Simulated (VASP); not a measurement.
Wanted: the native input for a VASP 6.6.1 run.

```
Task                   : single point
Functional             : PBEsol
Potentials or basis    : VASP PAW PBE potentials, release 64 (V_sv, Pt)
Cutoff                 : 520 eV
k mesh                 : 12 × 12 × 12
Occupations            : gaussian, width 0.1 eV
Spin                   : collinear spin, ferromagnetic start
Starting moments       : [1.51, 0.0, 0.0, 0.0] μB
Dipole correction      : no
Further INCAR settings : ALGO = Fast; EDIFF = 1e-06; NBANDS = 34
```

The structure of VPt3 lies in POSCAR:

```
VPt3
1.0
    3.9079799557      0.0000000000      0.0000000000
    0.0000000000      3.9079799557      0.0000000000
    0.0000000000      0.0000000000      3.9079799557
V Pt
1 3
Direct
    0.0000000000      0.0000000000      0.0000000000
    0.0000000000      0.5000000000      0.5000000000
    0.5000000000      0.0000000000      0.5000000000
    0.5000000000      0.5000000000      0.0000000000
```

This cell differs from its parent crystal: volume scaled by 1.03.

These files were run (other wordings do the same):

INCAR

```
PREC     = Accurate       # precision mode
ENCUT    = 520            # plane-wave cutoff, eV
EDIFF    = 1E-6           # SCF threshold, eV
ISMEAR   = 0              # smearing method
SIGMA    = 0.1            # smearing width, eV
LREAL    = False          # projectors in reciprocal space
LASPH    = True           # aspherical terms in the spheres
NELM     = 150            # most SCF steps
ALGO     = Fast           # electronic algorithm
ISIF     = 2              # what is computed and relaxed
LWAVE    = False          # write WAVECAR
LCHARG   = True           # write CHGCAR
ISPIN    = 2              # spin polarisation
MAGMOM   = 1.51 0 0 0     # initial moments
LORBIT   = 11             # projections on sites
LMAXMIX  = 4              # l up to which the mixer works
GGA      = PS             # functional
LELF     = True           # ELF
LVHAR    = True         
NBANDS   = 34             # bands
```

KPOINTS

```
regular mesh
0
Gamma
  12 12 12
```

Potentials or basis: VASP PAW PBE potentials, release 64 (V_sv, Pt).

Run with:

```sh
$ cat potpaw_PBE.64/V_sv/POTCAR potpaw_PBE.64/Pt/POTCAR > POTCAR
$ mpirun -np 1 vasp_std > vasp.out
```

It gave:

```yaml
Pressure: -7.7 GPa
Net_moment: 1.28 μB per cell
Site_moments: V +1.42; Pt -0.09 μB
Valence_electrons_inside_the_program's_atomic_spheres: V 11.36; Pt 9.36
```

Caveat: the PAW data sets were made with another functional, which shifts forces and pressure a little.

Run time: 3.8 min on 1 thread of Intel(R) Xeon(R) Platinum 8559C (Emerald Rapids), with other jobs on the host, peak memory 0.36 GiB.
